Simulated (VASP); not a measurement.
# Ca3GeN (P4/mmm) in VASP: further runs

The runs below take Ca3GeN through single point, with r2SCAN.

All numbers are computed with VASP 6.6.1; they aren't measurements. Logs are shortened: lines on timing, memory, paths and dates and some standing lists are left out, and cuts for length are marked.

**1. The cell of the first run**

Symmetry: P4/mmm, No. 123, tetragonal system. Conventional cell: a = 4.844 Å, b = 4.844 Å, c = 4.600 Å, α = 90.00°, β = 90.00°, γ = 90.00°. Ca (site symmetry mmm) has 2 N at 2.42 Å within 3.2 Å. Ca (site symmetry 4/mmm) has 2 N at 2.30 Å within 3.0 Å. Within 4.4 Å of Ge (site symmetry 4/mmm) lie 12 Ca at 3.34 to 3.43 Å and 8 N at 4.13 Å. N (site symmetry 4/mmm) has 6 Ca at 2.30 to 2.42 Å within 3.0 Å.

**2. Single point, r2SCAN (uniaxial strain along c: -4.0 %, then relaxed in part)**

File POSCAR:

```
Ca3GeN
1.0
    4.8443137675      0.0000000000      0.0000000000
    0.0000000000      4.8443137675      0.0000000000
    0.0000000000      0.0000000000      4.6004603637
Ca Ge N
3 1 1
Direct
    0.0000000000      0.5000000000      0.5000000000
    0.5000000000      0.0000000000      0.5000000000
    0.5000000000      0.5000000000      0.0000000000
    0.0000000000      0.0000000000      0.0000000000
    0.5000000000      0.5000000000      0.5000000000
```

File INCAR.step1:

```
PREC = Accurate
ENCUT = 520
ISMEAR = 0
SIGMA = 0.1
LREAL = False
LASPH = True
NELM = 80
NBANDS = 32
GGA = PE
ALGO = Normal
EDIFF = 1E-4
LWAVE = True
LCHARG = False
```

File INCAR.step2:

```
PREC = Accurate
ENCUT = 520
EDIFF = 1E-6
ISMEAR = 0
SIGMA = 0.1
LREAL = False
LASPH = True
NELM = 80
ALGO = Normal
ISIF = 2
LWAVE = False
LCHARG = False
METAGGA = R2SCAN
LMIXTAU = True
NBANDS = 32
ISTART = 1
```

File KPOINTS:

```
regular mesh
0
Gamma
  8 8 8
```

Potentials or basis: VASP PAW PBE potentials, release 64 (Ca_sv, Ge_d, N).

On the command line:

```
> cat potpaw_PBE.64/Ca_sv/POTCAR potpaw_PBE.64/Ge_d/POTCAR potpaw_PBE.64/N/POTCAR > POTCAR
> cp INCAR.step1 INCAR
> mpirun -np 1 vasp_std > vasp.out
> cp INCAR.step2 INCAR
> mpirun -np 1 vasp_std > vasp.out
```

OUTCAR:

```text
PREC = Accurate
   ENCUT = 520
   EDIFF = 1E-6
   ISMEAR = 0
   LREAL = False
   LASPH = True
   NELM = 80
   ISIF = 2
   METAGGA = R2SCAN
   ISTART = 1

 ion  position               nearest neighbor table
   1  0.000  0.500  0.500-   5 2.42   5 2.42
   2  0.500  0.000  0.500-   5 2.42   5 2.42
   3  0.500  0.500  0.000-   5 2.30   5 2.30
   4  0.000  0.000  0.000-
   5  0.500  0.500  0.500-   3 2.30   3 2.30   1 2.42   2 2.42   2 2.42   1 2.42

  LATTYP: Found a simple tetragonal cell.
 ALAT       =     4.8443137675
 C/A-ratio  =     0.9496619304

  Lattice vectors:

 A1 = (   4.8443137675,   0.0000000000,   0.0000000000)
 A2 = (   0.0000000000,   4.8443137675,   0.0000000000)
 A3 = (   0.0000000000,   0.0000000000,   4.6004603637)

Analysis of symmetry for initial positions (statically):
=====================================================================
 Subroutine PRICEL returns:
 Original cell was already a primitive cell.

 Routine SETGRP: Setting up the symmetry group for a
 simple tetragonal supercell.

 Subroutine GETGRP returns: Found 16 space group operations
 (whereof 16 operations were pure point group operations)
 out of a pool of 16 trial point group operations.

The static configuration has the point symmetry D_4h.

Analysis of symmetry for dynamics (positions and initial velocities):
=====================================================================
 Subroutine PRICEL returns:
 Original cell was already a primitive cell.

 Routine SETGRP: Setting up the symmetry group for a
 simple tetragonal supercell.

 Subroutine GETGRP returns: Found 16 space group operations
 (whereof 16 operations were pure point group operations)
 out of a pool of 16 trial point group operations.

The dynamic configuration has the point symmetry D_4h.

 Subroutine INISYM returns: Found 16 space group operations
 (whereof 16 operations are pure point group operations),
 and found     1 'primitive' translations

----------------------------------------------------------------------------------------

                                     Primitive cell

  volume of cell :     107.9607

  direct lattice vectors                    reciprocal lattice vectors
     4.844313768  0.000000000  0.000000000     0.206427587  0.000000000  0.000000000
     0.000000000  4.844313768  0.000000000     0.000000000  0.206427587  0.000000000
     0.000000000  0.000000000  4.600460364     0.000000000  0.000000000  0.217369550

  length of vectors
     4.844313768  4.844313768  4.600460364     0.206427587  0.206427587  0.217369550

  position of ions in fractional coordinates (direct lattice)
     0.000000000  0.500000000  0.500000000
     0.500000000  0.000000000  0.500000000
     0.500000000  0.500000000  0.000000000
     0.000000000  0.000000000  0.000000000
     0.500000000  0.500000000  0.500000000

  ion indices of the primitive-cell ions
   primitive index   ion index
                 1           1
                 2           2
                 3           3
                 4           4
                 5           5

----------------------------------------------------------------------------------------

 KPOINTS: regular mesh

Automatic generation of k-mesh.
 Grid dimensions read from file:
 generate k-points for:    8    8    8

 Generating k-lattice:

  Cartesian coordinates                     Fractional coordinates (reciprocal lattice)
     0.025803448  0.000000000  0.000000000     0.125000000  0.000000000  0.000000000
     0.000000000  0.025803448  0.000000000     0.000000000  0.125000000  0.000000000
     0.000000000  0.000000000  0.027171194     0.000000000  0.000000000  0.125000000

  Length of vectors
     0.025803448  0.025803448  0.027171194

  Shift w.r.t. Gamma in fractional coordinates (k-lattice)
     0.000000000  0.000000000  0.000000000

 Subroutine IBZKPT returns following result:
 ===========================================

 Found     75 irreducible k-points:

 Following reciprocal coordinates:
            Coordinates               Weight
  0.000000  0.000000  0.000000      1.000000
  0.125000  0.000000  0.000000      4.000000
  0.250000  0.000000  0.000000      4.000000
  0.375000  0.000000  0.000000      4.000000
  0.500000  0.000000  0.000000      2.000000
  0.125000  0.125000  0.000000      4.000000
[... 16 lines left out ...]
  0.375000  0.125000  0.125000     16.000000
  0.500000  0.125000  0.125000      8.000000
 [... further k-points ...]
   k-points           NKPTS =     75   k-points in BZ     NKDIM =     75   number of bands    NBANDS=     32
   number of dos      NEDOS =    301   number of ions     NIONS =      5
   total plane-waves  NPLWV =  46656
   dimension x,y,z NGX =    36 NGY =   36 NGZ =   36
   dimension x,y,z NGXF=    72 NGYF=   72 NGZF=   72
   ions per type =               3   1   1
   NGX,Y,Z   is equivalent  to a cutoff of  12.35, 12.35, 13.01 a.u.
   NGXF,Y,Z  is equivalent  to a cutoff of  24.71, 24.71, 26.02 a.u.
 SYSTEM =  unknown system
   PREC   = accura    normal or accurate (medium, high low for compatibility)
   ISTART =      1    job   : 0-new  1-cont  2-samecut
   ICHARG =      0    charge: 1-file 2-atom 10-const
   ISPIN  =      1    spin polarized calculation?
   LNONCOLLINEAR =      F non collinear calculations
   LSORBIT =      F    spin-orbit coupling
   LASPH  =      T    aspherical Exc in radial PAW
   ENCUT  =  520.0 eV  38.22 Ry    6.18 a.u.   9.01  9.01  8.55*2*pi/ulx,y,z
   NELM   =     80;   NELMIN=  2; NELMDL=  0     # of ELM steps
   EDIFF  = 0.1E-05   stopping-criterion for ELM
   LREAL  =      F    real-space projection
   EDIFFG = 0.1E-04   stopping-criterion for IOM
   NSW    =      0    number of steps for IOM
   IBRION =     -1    ionic relax: 0-MD 1-quasi-New 2-CG
   NFREE  =      0    steps in history (QN), initial steepest desc. (CG)
   ISIF   =      2    stress and relaxation
   ISYM   =      2    0-nonsym 1-usesym 2-fastsym
   POTIM  = 0.5000    time-step for ionic-motion
   TEBEG  =    0.0;   TEEND  =   0.0 temperature during run
   PSTRESS=    0.0 pullay stress
   NELECT =      49.0000    total number of electrons
   NUPDOWN=      -1.0000    fix difference up-down
   EMIN   =  10.00;   EMAX   =-10.00  energy-range for DOS
   EFERMI =   0.00;   METHOD = LEGACY
   ISMEAR =     0;   SIGMA  =   0.10  broadening in eV -4-tet -1-fermi 0-gaus
   EFERMI_NEDOS =   21; number of points for ismear=-14 and -15
   IALGO  =     38    algorithm
   IMIX   =      4    mixing-type and parameters
     AMIX     =   0.40;   BMIX     =  1.00
     AMIX_MAG =   1.60;   BMIX_MAG =  1.00
  volume/ion in A,a.u.               =      21.59       145.71
  Fermi-wavevector in a.u.,A,eV,Ry     =   1.258109  2.377481 21.535820  1.582838
  Thomas-Fermi vector in A             =   2.391735
   LORBIT       =      0    0 simple, 1 ext, 2 COOP (PROOUT), +10 PAW based schemes
   METAGGA = R2SCAN    functional components
   LHFCALC =     F    Hartree Fock is set to
   AEXX    =    0.0000 exact exchange contribution
   IVDW    =     0    specifies the selected vdW correction
   LEPSILON=     F    determine dielectric tensor
   LRPA    =     F    only Hartree local field effects (RPA)
 non-spin polarized calculation
 Gauss-broadening in eV      SIGMA  =   0.10
  energy-cutoff  :      520.00
  volume of cell :      107.96
 maximum number of plane-waves:      2941
   NGX = 19   NGY = 19   NGZ = 17

 number of electron      48.9999984 magnetization

 Free energy of the ion-electron system (eV)
  ---------------------------------------------------
  ext. energy  EPLUGINS =         0.00000000
  ---------------------------------------------------
  free energy    TOTEN  =       -48.36423408 eV

  energy without entropy =      -48.34592958  energy(sigma->0) =      -48.35508183

 E-fermi :   3.1373     XC(G=0): -10.2221

 val. band max:        3.1262898606   @ k =   0.1250   0.0000   0.3750
 cond. band min:       3.1487787856   @ k =   0.3750   0.0000   0.1250
 fundamental gap:      0.0224889249
 Fermi energy:         3.1372666291

 k-point     1 :       0.0000    0.0000    0.0000
  band No.  band energies     occupation
      1     -38.3538      2.00000
      2     -38.2932      2.00000
      3     -37.9547      2.00000
      4     -20.5513      2.00000
      5     -20.5431      2.00000
      6     -20.5431      2.00000
[... 24 lines left out ...]
     31       6.3570      0.00000
     32       8.5473      0.00000

 k-point     2 :       0.1250    0.0000    0.0000
  band No.  band energies     occupation
      1     -38.3512      2.00000
      2     -38.2952      2.00000
      3     -37.9551      2.00000
      4     -20.5514      2.00000
      5     -20.5434      2.00000
      6     -20.5431      2.00000
[... 24 lines left out ...]
     31       6.8474      0.00000
     32       8.4270      0.00000

 k-point     3 :       0.2500    0.0000    0.0000
  band No.  band energies     occupation
      1     -38.3440      2.00000
      2     -38.3011      2.00000
      3     -37.9562      2.00000
      4     -20.5516      2.00000
      5     -20.5441      2.00000
      6     -20.5431      2.00000
[... 24 lines left out ...]
     31       7.6628      0.00000
     32       8.1207      0.00000

 k-point     4 :       0.3750    0.0000    0.0000
  band No.  band energies     occupation
      1     -38.3337      2.00000
      2     -38.3101      2.00000
      3     -37.9573      2.00000
      4     -20.5518      2.00000
      5     -20.5448      2.00000
      6     -20.5430      2.00000
[... 654 lines left out ...]
     31       7.7842      0.00000
     32       8.6492      0.00000

 k-point    23 :       0.3750    0.1250    0.1250
  band No.  band energies     occupation
      1     -38.3319      2.00000
      2     -38.3106      2.00000
      3     -37.9581      2.00000
      4     -20.5515      2.00000
      5     -20.5446      2.00000
      6     -20.5436      2.00000
[... 24 lines left out ...]
     31       7.7063      0.00000
     32       8.7301      0.00000

 k-point    24 :       0.5000    0.1250    0.1250
  band No.  band energies     occupation
      1     -38.3224      2.00000
      2     -38.3195      2.00000
      3     -37.9585      2.00000
      4     -20.5516      2.00000
      5     -20.5448      2.00000
      6     -20.5436      2.00000
[... 24 lines left out ...]
     31       7.9426      0.00000
     32       8.6120      0.00000

 [... further k-points ...]

------------------------ aborting loop because EDIFF is reached ----------------------------------------

  FORCE on cell =-STRESS in cart. coord.  units (eV):
  Direction    XX          YY          ZZ          XY          YZ          ZX
  --------------------------------------------------------------------------------------
  -------------------------------------------------------------------------------------
  Total        0.2590228      0.2590228      3.1987141      0.0000000     -0.0000000      0.0000000
  in kB        3.8439943      3.8439943     47.4701042      0.0000000     -0.0000000      0.0000000
  external PRESSURE =      18.3860309 kB  Pullay stress =       0.0000000 kB

 VOLUME and BASIS-vectors are now :
 -----------------------------------------------------------------------------
  energy-cutoff  :      520.00
  volume of cell :      107.96
      direct lattice vectors                 reciprocal lattice vectors
     4.844313768  0.000000000  0.000000000     0.206427587  0.000000000  0.000000000
     0.000000000  4.844313768  0.000000000     0.000000000  0.206427587  0.000000000
     0.000000000  0.000000000  4.600460364     0.000000000  0.000000000  0.217369550

 POSITION                                       TOTAL-FORCE (eV/Angst)
 -----------------------------------------------------------------------------------
      0.00000      2.42216      2.30023         0.000000      0.000000      0.000000
      2.42216      0.00000      2.30023         0.000000      0.000000      0.000000
      2.42216      2.42216      0.00000         0.000000      0.000000      0.000000
      0.00000      0.00000      0.00000         0.000000      0.000000      0.000000
      2.42216      2.42216      2.30023         0.000000      0.000000      0.000000
 -----------------------------------------------------------------------------------
    total drift:                                0.000000      0.000000      0.000000

  FREE ENERGIE OF THE ION-ELECTRON SYSTEM (eV)
  ---------------------------------------------------
  free  energy   TOTEN  =       -48.3642340785 eV

  energy  without entropy=      -48.3459295764  energy(sigma->0) =      -48.35508183
```

Wall time 5 min (1 thread of Intel Xeon 6975P-C (Granite Rapids), shared host); peak memory 0.39 GiB.

Results:

```yaml
Free_energy: -48.3642 eV
Pressure: 1.8 GPa
Band_gap_on_the_k_mesh: zero (an odd number of electrons rules out a gap without spin polarisation)
```

Levels at points of the mesh, in eV from the Fermi level:
| k point | band 22 | band 23 | band 24 | band 25 | band 26 | band 27 | band 28 | band 29 |
| --- | --- | --- | --- | --- | --- | --- | --- | --- |
| (0.00, 0.00, 0.00) | -0.42 | 1.02 | 1.02 | 1.26 | 1.43 | 1.48 | 2.44 | 2.63 |
| (0.50, 0.00, 0.00) | -0.83 | -0.47 | -0.06 | 0.23 | 2.51 | 3.20 | 3.90 | 4.10 |
| (0.50, 0.50, 0.00) | -0.77 | -0.77 | -0.70 | 0.01 | 3.51 | 4.17 | 4.17 | 4.21 |
| (0.00, 0.00, 0.50) | -0.92 | -0.92 | -0.09 | -0.09 | 2.69 | 3.14 | 3.61 | 4.52 |
| (0.50, 0.00, 0.50) | -1.14 | -0.89 | -0.79 | -0.21 | 3.69 | 3.82 | 3.85 | 4.14 |
| (0.50, 0.50, 0.50) | -2.37 | -0.88 | -0.69 | -0.69 | 2.98 | 3.36 | 3.36 | 4.46 |

Caveat: the cell differs from its parent crystal (uniaxial strain along c: -4.0 %, then relaxed in part); the PAW data sets were made with another functional, which shifts forces and pressure a little.

**3. Single point, r2SCAN (uniaxial strain along c: -2.0 %, then relaxed in part)**

Changes to POSCAR since step 2:

```diff
@@ -2,5 +2,5 @@
 1.0
-    4.8443137675      0.0000000000      0.0000000000
-    0.0000000000      4.8443137675      0.0000000000
-    0.0000000000      0.0000000000      4.6004603637
+    4.8172350354      0.0000000000      0.0000000000
+    0.0000000000      4.8172350354      0.0000000000
+    0.0000000000      0.0000000000      4.6963032879
 Ca Ge N
```

File INCAR.step1:

```
SYSTEM = Ca3GeN
PREC = Accurate
ENCUT = 520
ISMEAR = 0
SIGMA = 0.1
LREAL = .FALSE.
LASPH = .TRUE.
NELM = 60
NBANDS = 32
GGA = PE
ALGO = Normal
EDIFF = 1E-4
LWAVE = .TRUE.
LCHARG = .FALSE.
```

File INCAR.step2:

```
SYSTEM = Ca3GeN
PREC = Accurate
ENCUT = 520
EDIFF = 1E-6
ISMEAR = 0
SIGMA = 0.1
LREAL = .FALSE.
LASPH = .TRUE.
NELM = 60
ALGO = Normal
ISIF = 2
LWAVE = .FALSE.
LCHARG = .TRUE.
METAGGA = R2SCAN
LMIXTAU = .TRUE.
LELF = .TRUE.
LVHAR = .TRUE.
NBANDS = 32
ISTART = 1
```

File KPOINTS:

```
Automatic mesh
0
G
  8 8 8
  0 0 0
```

Potentials or basis: VASP PAW PBE potentials, release 64 (Ca_sv, Ge_d, N).

On the command line:

```
> cat potpaw_PBE.64/Ca_sv/POTCAR potpaw_PBE.64/Ge_d/POTCAR potpaw_PBE.64/N/POTCAR > POTCAR
> cp INCAR.step1 INCAR
> mpirun -np 1 vasp_std > vasp.out
> cp INCAR.step2 INCAR
> mpirun -np 1 vasp_std > vasp.out
```

Run time: 4.6 min. Hardware: 1 thread of Intel Xeon 6975P-C (Granite Rapids), shared host; peak memory 0.38 GiB.

It converged, with:

- Free energy: -48.4113 eV
- Pressure: 1.1 GPa
- Band gap on the k mesh: zero (an odd number of electrons rules out a gap without spin polarisation)

Stress tensor (GPa, compression positive):
```
0.39 0.00 0.00
0.00 0.39 0.00
0.00 0.00 2.39
```

Levels at points of the mesh, in eV from the Fermi level:
| k point | band 21 | band 22 | band 23 | band 24 | band 25 | band 26 | band 27 | band 28 | band 29 | band 30 |
| --- | --- | --- | --- | --- | --- | --- | --- | --- | --- | --- |
| (0.00, 0.00, 0.00) | -0.78 | -0.58 | 1.05 | 1.05 | 1.16 | 1.45 | 1.49 | 2.51 | 2.60 | 2.60 |
| (0.50, 0.00, 0.00) | -1.75 | -0.79 | -0.63 | -0.01 | 0.13 | 2.55 | 3.18 | 3.79 | 4.17 | 4.45 |
| (0.50, 0.50, 0.00) | -2.58 | -0.86 | -0.78 | -0.78 | -0.06 | 3.55 | 4.06 | 4.06 | 4.22 | 4.22 |
| (0.00, 0.00, 0.50) | -1.78 | -0.84 | -0.84 | -0.02 | -0.02 | 2.63 | 3.15 | 3.65 | 4.40 | 4.48 |
| (0.50, 0.00, 0.50) | -2.54 | -1.07 | -0.83 | -0.79 | -0.16 | 3.64 | 3.87 | 3.89 | 4.21 | 4.43 |
| (0.50, 0.50, 0.50) | -2.40 | -2.37 | -0.81 | -0.72 | -0.72 | 3.11 | 3.31 | 3.31 | 4.54 | 4.68 |

Caveat: the cell differs from its parent crystal (uniaxial strain along c: -2.0 %, then relaxed in part); the PAW data sets were made with another functional, which shifts forces and pressure a little.

(Part 1 of 2 ends here.)

The gap in the log of VASP goes by the Fermi energy; the results here count the filled bands.